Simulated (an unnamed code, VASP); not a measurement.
## SnSe in two plane-wave programs

One calculation is typed for both programs; each brings its own data sets and cutoff. How far apart do they land? The cell is taken from a series of VASP runs on this material, whose earlier steps may have relaxed, scaled or displaced it; both programs get it as it stands.

Main program and level: unnamed code; plane waves, with VASP 6.6.1 beside it; relaxation of cell and atoms at LDA and band structure at PBE0.

### 1. Set-up

It takes space group Fm-3m (No. 225, cubic). Conventional cell: a = 5.885 Å, b = 5.885 Å, c = 5.885 Å, α = 90.00°, β = 90.00°, γ = 90.00°. Nearest to Sn lie 6 Se at 2.94 Å. Nearest to Se lie 6 Sn at 2.94 Å. Farther neighbours and most contacts between anions are not listed.

### 2. The unnamed code: relaxation of cell and atoms, LDA

The unnamed code runs on its default PAW (the set named soft_2) files.

The relaxed volume is the usual yardstick between codes: its relative difference is about their pressure difference at one cell divided by the bulk modulus.

input.yaml reads:

```yaml
crystal:
  lattice:
    - [0.0, 2.9423260055, 2.9423260055]
    - [2.9423260055, 0.0, 2.9423260055]
    - [2.9423260055, 2.9423260055, 0.0]
  atoms:
    - { symbol: Sn, position: [0.0, 0.0, 0.0] }
    - { symbol: Se, position: [0.5, 0.5, 0.5] }
hamiltonian:
  xc: lda
  pseudopotentials: { kind: paw }
kpoints:
  mp_grid: { grid: [6, 6, 6] }
scf:
  occupations: { method: gaussian, width: 0.03 }
relax:
  f_tol: 0.01
  max_steps: 60
  cell: { stress_tol: 0.05 }
output:
  forces: true
  stress: true
```

The run is started by

```sh
$ dft run input.yaml --threads 4 --pin off --max-ram 9216MiB --backend cpu --events-out ev --progress --plain --runs-dir out
```

Numbers of over 12 decimals in the logs are rounded to 6 here.

The log of the run:

```text
Engine: dft, aarch64-unknown-linux-gnu
Pseudopotentials: kind: paw
Pseudopotential: Sn, paw, valence charge 14, recommended cutoff 420 eV (normal), Sn.paw
Pseudopotential: Se, paw, valence charge 16, recommended cutoff 420 eV (normal), Se.paw
Functional definition: SPW92
  exchange = slater_x
  correlation = pw_c
Crystal: 2 atoms, lattice volume = 50.945 Å³
Basis set: ecut = 420 eV, 965 PW (Γ)
Bands: 19, of which v1, the nominal top of the filled ones, is band 15 counted from 1 (14 counted from 0)
Symmetry: 48 space group operations
Space group: Fm-3m (ITA 225), of the structure as read, at distance tolerance 3.7e-5 Å
k-points: 16 of 216
Non-local potential: Sn, projectors of the file, l = 0: 2, l = 1: 2, l = 2: 2, l = 3: 2
Non-local potential: Se, projectors of the file, l = 0: 2, l = 1: 2, l = 2: 3, l = 3: 1
PAW form: soft (Blöchl's): semilocal exchange-correlation on the pseudo side does not see the compensation charge
PAW frozen core: Sn, regenerated for the run's functional, and the local potential with it (the file was generated under x = pbe(κ = 0.804, μ = 0.219515), c = pbe(β = 0.066725))
PAW frozen core: Se, regenerated for the run's functional, and the local potential with it (the file was generated under x = pbe(κ = 0.804, μ = 0.219515), c = pbe(β = 0.066725))
PAW one-centre angular grid: Sn, 590 points (default); XC on 64 Gauss nodes
PAW one-centre angular grid: Se, 590 points (default); XC on 64 Gauss nodes
Initial density: superposition of atomic densities (neutral atoms: chi_scale 0, normalization atom), corrected by the library's trained network
Initial wavefunctions: pseudopotential atomic-orbital guess
Functional: x = slater, c = lda
SCF iter   1: F=—  HF=-11263.690376 eV  |F-HF|=—  |Δ(HF+E_count)|=         —  Δρ=5.34e-3  dr2=9.00e-3  ethr=1.77e-3  ⟨swp⟩=5.9  Hψ=1468  notcnv=0
preconditioner: auto → none  [insulator: Δε(μ)=0.927 eV  Ē_g=17.500 eV  σ=0.030 eV  W_gap=1.00  n_scr=14 (ndim 8)  ℏωp=23.3 eV  f_vac=0.008  D(μ)=0.00/eV (n_scr^D=0)  ε∞_Penn≈2.8]
SCF iter   2: F=—  HF=-11263.685404 eV  |F-HF|=—  |Δ(HF+E_count)|=   4.97e-3  Δρ=2.10e-3  dr2=1.85e-3  ethr=3.00e-5  ⟨swp⟩=2.0  Hψ=656  notcnv=0
SCF iter   3: F=—  HF=-11263.684805 eV  |F-HF|=—  |Δ(HF+E_count)|=   6.00e-4  Δρ=4.08e-4  dr2=9.75e-5  ethr=6.18e-6  ⟨swp⟩=1.9  Hψ=418  notcnv=0
SCF iter   4: F=—  HF=-11263.684779 eV  |F-HF|=—  |Δ(HF+E_count)|=   2.56e-5  Δρ=4.83e-5  dr2=1.28e-6  ethr=3.25e-7  ⟨swp⟩=2.0  Hψ=537  notcnv=0
iter 5 did not close the SCF: its close was put off for the readings that it lacked (scf_convergence_deferred on its scf_iter line)
SCF iter   5: F=-11263.684777 eV  HF=-11263.684777 eV  |F-HF|=5.62e-8  |Δ(HF+E_count)|=   2.14e-6  Δρ=2.14e-5  dr2=6.52e-8  ethr=4.26e-9  ⟨swp⟩=2.0  Hψ=544  notcnv=0
SCF iter   6: F=-11263.684777 eV  HF=-11263.684777 eV  |F-HF|=3.72e-9  |Δ(HF+E_count)|=   7.36e-8  Δρ=4.18e-6  dr2=4.19e-9  ethr=2.17e-10  ⟨swp⟩=2.6  Hψ=1162  notcnv=0
SCF 1 converged in 6 iterations: F = -11263.684777 eV  dr2 = 4.19e-9
  greatest PAW one-centre occupation: 1.000 electrons in one spin orbital (limit 2), on the Se atom at site 1 (counted from 0), in its partial waves of l = 2
relax step   1: F+E_penalty+E_count = -11263.68477722 eV  Δ(F+E_penalty+E_count) = +0.000e0 eV  max|allowed force component| = 1.210e-29 eV/Å  Δτ_max = 0.0000 Å  P = -0.120 GPa  Ω = 50.945 Å³  (6 SCF iters, dr2 threshold 1.00e-7 eV, accepted)
[...]
relax step   2: F+E_penalty+E_count = -11263.68483075 eV  Δ(F+E_penalty+E_count) = -5.352e-5 eV  max|allowed force component| = 6.837e-30 eV/Å  Δτ_max = 0.0000 Å  P = +0.080 GPa  Ω = 50.778 Å³  energy of the carried Pulay correction = +3.211e-5 eV  (6 SCF iters, dr2 threshold 3.62e-8 eV, accepted)
[...]
relax step   3: F+E_penalty+E_count = -11263.68483439 eV  Δ(F+E_penalty+E_count) = -3.643e-6 eV  max|allowed force component| = 4.076e-30 eV/Å  Δτ_max = 0.0000 Å  P = -0.000 GPa  Ω = 50.845 Å³  energy of the carried Pulay correction = +1.932e-5 eV  (6 SCF iters, dr2 threshold 1.59e-8 eV, accepted)
[...]
relax step   4: F+E_penalty+E_count = -11263.68482641 eV  Δ(F+E_penalty+E_count) = +7.977e-6 eV  max|allowed force component| = 4.339e-30 eV/Å  Δτ_max = 0.0000 Å  P = -0.000 GPa  Ω = 50.845 Å³  stress off target by 3.58e-4 GPa  SCF on the basis re-selected at this cell (its energy is not comparable with the rows above)  (7 SCF iters)
basis re-selected at this cell: Δ(F+E_penalty+E_count) = +7.977e-6 eV, ΔP = -0.000 GPa vs the last step (what re-selecting the basis moved, of the pressure what is left beyond the Pulay correction that the steps carried, after the strain that the cell walked since its last selection, with what the two solves' SCF thresholds leave and, on support functions, any second-order correction that the steps lacked; it is no m [...]
SCF converged after 7 iterations
Free energy (F): -11263.684826 eV
Harris-Foulkes:  -11263.684826 eV  (|F-HF|=5.46e-12)
Internal energy: -11263.684826 eV  (E = F + TS)
E sigma→0 (E₀):  -11263.684826 eV
Fermi energy:    10.102612 eV
--- Per-component energies (eV) ---
  E_band       = -460.097461
  E_kinetic    = 306.409807
  E_local      = -3221.484291  (includes V_loc(G=0)·N_el)
  E_nonlocal   = -617.424782
  E_hartree    = 1703.710204
  E_xc         = -484.108967
  E_vxc        = -198.689275  (∫ρ·V_xc dr)
  E_paw        = -5818.546150  (= ΣΔE_a)
  E_vpaw       = -136.328732  (= ΣTr[D̂ρ^β])
  E_aug_tail   = -0.000593  (compensation charges beyond the density's cutoff)
  E_ewald      = -3134.882314
  E_core_change = 2.642261  (= ΣΔE_core)
  E_smearing   = -0.000000  (= −TS)
  E_closure    = -0.000000  (closes the sum)
  Σ components = -11263.684826   (vs F -11263.684826, Δ=0.00e0)
--- Forces (eV/Å), atoms counted from 1 ---
  atom   1  Sn    -0.00000000     0.00000000     0.00000000
  atom   2  Se     0.00000000    -0.00000000     0.00000000
  max |Σ_I F_I| component: 6.05e-30 eV/Å
--- Stress (GPa, compression-positive) ---
       -0.000358      -0.000000      -0.000000
       -0.000000      -0.000358      -0.000000
       -0.000000      -0.000000      -0.000358
  P = ⅓ Tr σ = -0.0004 GPa (-0.004 kbar)
--- Relaxed structure (3 steps of the walk, 3 accepted, 1 SCFs on fresh bases) ---
  F+E_penalty+E_count = -11263.68482641 eV   max|allowed force component| = 4.339e-30 eV/Å   (the final SCF, on the basis selected at the relaxed cell)
  cell:  # Å, volume = 50.8447 Å³
    - [0, 2.940392, 2.940392]
    - [2.940392, 0, 2.940392]
    - [2.940392, 2.940392, 0]
  atoms:
    - { symbol: Sn, position: [0, 0, 0] }
    - { symbol: Se, position: [0.5, 0.5, 0.5] }
```

The job ended after 1.1 s (4 threads of Arm Neoverse V2, shared host; peak memory 0.4 GiB; 3.2 s of CPU time).

### 3. VASP: relaxation of cell and atoms, LDA

The same cell, functional (in two slightly different forms), mesh and smearing now go to VASP, with its own data sets and cutoff.

Lines of VASP's logs that name or quote its potential files are left out.

INCAR reads:

```
SYSTEM = SnSe
PREC = Accurate
ENCUT = 450
EDIFF = 1E-06
NELM = 100
ISMEAR = 0
SIGMA = 0.03
LREAL = .FALSE.
ALGO = Normal
GGA = CA
NBANDS = 16
LORBIT = 11
LWAVE = .FALSE.
LCHARG = .FALSE.
KPAR = 4
IBRION = 2
NSW = 50
ISIF = 3
EDIFFG = -0.006
```

POSCAR reads:

```
SnSe
1.0
    0.0000000000      2.9423260055      2.9423260055
    2.9423260055      0.0000000000      2.9423260055
    2.9423260055      2.9423260055      0.0000000000
Sn Se
1 1
Direct
    0.0000000000      0.0000000000      0.0000000000
    0.5000000000      0.5000000000      0.5000000000
```

KPOINTS reads:

```
Automatic mesh
0
Gamma
6 6 6
0 0 0
```

Potentials, in the order of the species: Sn_d and Se (LDA family, release 64).

The run is started by

```sh
$ mpirun -np 4 vasp_std
```

The log of the run:

```text
[banner, memory and clock lines left out]
running    4 mpi-ranks, on    1 nodes
 distrk:  each k-point on    1 cores,    4 groups
 distr:  one band on    1 cores,    1 groups

 POSCAR found type information on POSCAR SnSe
 POSCAR found :  2 types and       2 ions
 LDA part: xc-table for (Slater(with rela. corr.)+CA(PZ))
 , standard interpolation
 POSCAR, INCAR and KPOINTS ok, starting setup
 FFT: planning ... GRIDC
 FFT: planning ... GRID_SOFT
 FFT: planning ... GRID
 WAVECAR not read
 entering main loop
       N       E                     dE             d eps       ncg     rms          rms(c)
DAV:   1     0.120296592618E+03    0.12030E+03   -0.91583E+03   520   0.142E+03
DAV:   2     0.263740693690E+00   -0.12003E+03   -0.11656E+03   600   0.339E+02
DAV:   3    -0.945019186970E+01   -0.97139E+01   -0.96934E+01   616   0.869E+01
DAV:   4    -0.968146772908E+01   -0.23128E+00   -0.23125E+00   664   0.153E+01
DAV:   5    -0.968957188166E+01   -0.81042E-02   -0.81040E-02   680   0.255E+00    0.362E+00
DAV:   6    -0.954395057614E+01    0.14562E+00   -0.34990E-01   760   0.388E+00    0.225E+00
DAV:   7    -0.953695571514E+01    0.69949E-02   -0.57456E-02   640   0.119E+00    0.963E-01
DAV:   8    -0.953565616310E+01    0.12996E-02   -0.54159E-03   664   0.665E-01    0.670E-02
DAV:   9    -0.953555472421E+01    0.10144E-03   -0.77325E-04   768   0.233E-01    0.411E-02
DAV:  10    -0.953555478077E+01   -0.56552E-07   -0.63339E-05   664   0.500E-02    0.803E-03
DAV:  11    -0.953555533759E+01   -0.55683E-06   -0.43380E-06   608   0.168E-02
   1 F= -.95355553E+01 E0= -.95355553E+01  d E =-.953556E+01
 curvature:   0.00 expect dE= 0.000E+00 dE for cont linesearch  0.000E+00
 trial: gam= 0.00000 g(F)=  0.235E-63 g(S)=  0.857E-05 ort = 0.000E+00 (trialstep = 0.100E+01)
 search vector abs. value=  0.857E-05
 reached required accuracy - stopping structural energy minimisation
```

Hardware: 4 MPI ranks of Intel Xeon 6975P-C (Granite Rapids), shared host.

Parts of OUTCAR (step 3):

```text
ion  position               nearest neighbor table
   1  0.000  0.000  0.000-   2 2.94   2 2.94   2 2.94   2 2.94   2 2.94   2 2.94
   2  0.500  0.500  0.500-   1 2.94   1 2.94   1 2.94   1 2.94   1 2.94   1 2.94

  LATTYP: Found a face centered cubic cell.
 ALAT       =     5.8846520110

 Subroutine GETGRP returns: Found 48 space group operations
 (whereof 48 operations were pure point group operations)

The static configuration has the point symmetry O_h .

 Found     16 irreducible k-points:

   k-points           NKPTS =     16   k-points in BZ     NKDIM =     16   number of bands    NBANDS=     16

   dimension x,y,z NGX =    30 NGY =   30 NGZ =   30
   dimension x,y,z NGXF=    60 NGYF=   60 NGZF=   60

   ENCUT  =  450.0 eV  33.07 Ry    5.75 a.u.   7.20  7.20  7.20*2*pi/ulx,y,z

   NELECT =      20.0000    total number of electrons

 k-points in reciprocal lattice and weights: Automatic mesh
   0.00000000  0.00000000  0.00000000       0.005
   0.16666667  0.00000000  0.00000000       0.037
   0.33333333  0.00000000  0.00000000       0.037
   0.50000000  0.00000000  0.00000000       0.019
   0.16666667  0.16666667  0.00000000       0.028
   0.33333333  0.16666667  0.00000000       0.111
   0.50000000  0.16666667  0.00000000       0.111
  -0.33333333  0.16666667  0.00000000       0.111
  -0.16666667  0.16666667  0.00000000       0.056
[...]
-0.33333333  0.33333333  0.16666667       0.111
  -0.33333333  0.50000000  0.16666667       0.056

 average (electrostatic) potential at core
       1-100.6574       2 -58.4657

 E-fermi :   6.2607

 k-point     1 :       0.0000    0.0000    0.0000
  band No.  band energies     occupation
    ...
      6      -8.1488      2.00000
      7       1.2546      2.00000
      8       3.8388      2.00000
      9       3.8388      2.00000
     10       3.8388      2.00000
     11      10.6895      0.00000
     12      10.6895      0.00000
     13      10.6895      0.00000
     14      12.0003      0.00000
     15      12.0003      0.00000
    ...

 k-point     2 :       0.1667    0.0000    0.0000
  band No.  band energies     occupation
    ...
      6      -7.9317      2.00000
      7       0.1222      2.00000
      8       3.8784      2.00000
      9       3.8784      2.00000
     10       4.7050      2.00000
     11       9.2779      0.00000
     12       9.4537      0.00000
     13       9.4537      0.00000
     14      12.0154      0.00000
     15      12.6680      0.00000
    ...

 k-point     3 :       0.3333    0.0000    0.0000
  band No.  band energies     occupation
    ...
      6      -7.4016      2.00000
      7      -1.4998      2.00000
      8       4.0099      2.00000
      9       4.0099      2.00000
     10       5.6497      2.00000
     11       7.7133      0.00000
     12       7.9624      0.00000
     13       7.9624      0.00000
     14      12.9562      0.00000
     15      14.3774      0.00000
    ...

  Total        0.0108828      0.0108828      0.0108828     -0.0000000     -0.0000000      0.0000000
  in kB        0.3422551      0.3422551      0.3422551     -0.0000000     -0.0000000      0.0000000
  external PRESSURE =       0.3422551 kB  Pullay stress =       0.0000000 kB

  energy-cutoff  :      450.00
  volume of cell :       50.95
      direct lattice vectors                 reciprocal lattice vectors
     0.000000000  2.942326006  2.942326006    -0.169933583  0.169933583  0.169933583
     2.942326006  0.000000000  2.942326006     0.169933583 -0.169933583  0.169933583
     2.942326006  2.942326006  0.000000000     0.169933583  0.169933583 -0.169933583

 POSITION                                       TOTAL-FORCE (eV/Angst)
 -----------------------------------------------------------------------------------
      0.00000      0.00000      0.00000         0.000000     -0.000000      0.000000
      2.94233      2.94233      2.94233         0.000000      0.000000      0.000000
 -----------------------------------------------------------------------------------
    total drift:                               -0.000000      0.000000      0.000000

  FREE ENERGIE OF THE ION-ELECTRON SYSTEM (eV)
  ---------------------------------------------------
  free  energy   TOTEN  =        -9.5355553376 eV

  energy  without entropy=       -9.5355553376  energy(sigma->0) =       -9.53555534

 reached required accuracy - stopping structural energy minimisation

 total charge
# of ion       s       p       d       tot
------------------------------------------
    1        1.381   0.743   9.998  12.122
    2        1.490   2.292   0.033   3.815
--------------------------------------------------
tot          2.871   3.036  10.031  15.937

[... 3 further parts left out ...]
```

The run keeps the 48 symmetry operations of its start, so it cannot find a distortion of lower symmetry.

### 4. Side by side

Known differences besides the potentials themselves: the two LDA forms differ slightly; both relaxations stop at a tolerance, which leaves soft axes loose, and VASP keeps its plane-wave basis; the data sets hold 30 valence electrons in the unnamed code (default PAW (the set named soft_2) files) and 20 in VASP; the cutoff is 420 eV in the unnamed code and 450 eV in VASP; VASP's log shows a relativistic correction to its local exchange, the unnamed code's none; the unnamed code adds a Pulay correction to the stress that steers its cell, VASP none. Total energies have different zeros and are not compared.

The two programs side by side:

```csv
quantity,unnamed code,VASP,difference
volume (Å³),50.84,50.95,-0.20 %
"edge a after relaxation, in the typed setting (Å)",4.158,4.161,-0.07 %
```

The walks stopped with 0.00 GPa left in the unnamed code and 0.03 GPa in VASP; each walk ends within a tolerance, so the volume difference is uncertain by about these residues over the bulk modulus, most in soft cells.

[end of part 1 of 2]

[Lines on the potential files, build, host, timing and source positions are cut from VASP's logs without a mark.]

[Logs are printed without paths, hosts, clocks, repeated set-up lines and the standing remarks that a program may print on its own settings, such as how far it seeks lower states.]

[Hosts, paths, dates, database ids (printed as entryN), source tags and the programs' standing remarks are cut or masked in the printed files.]
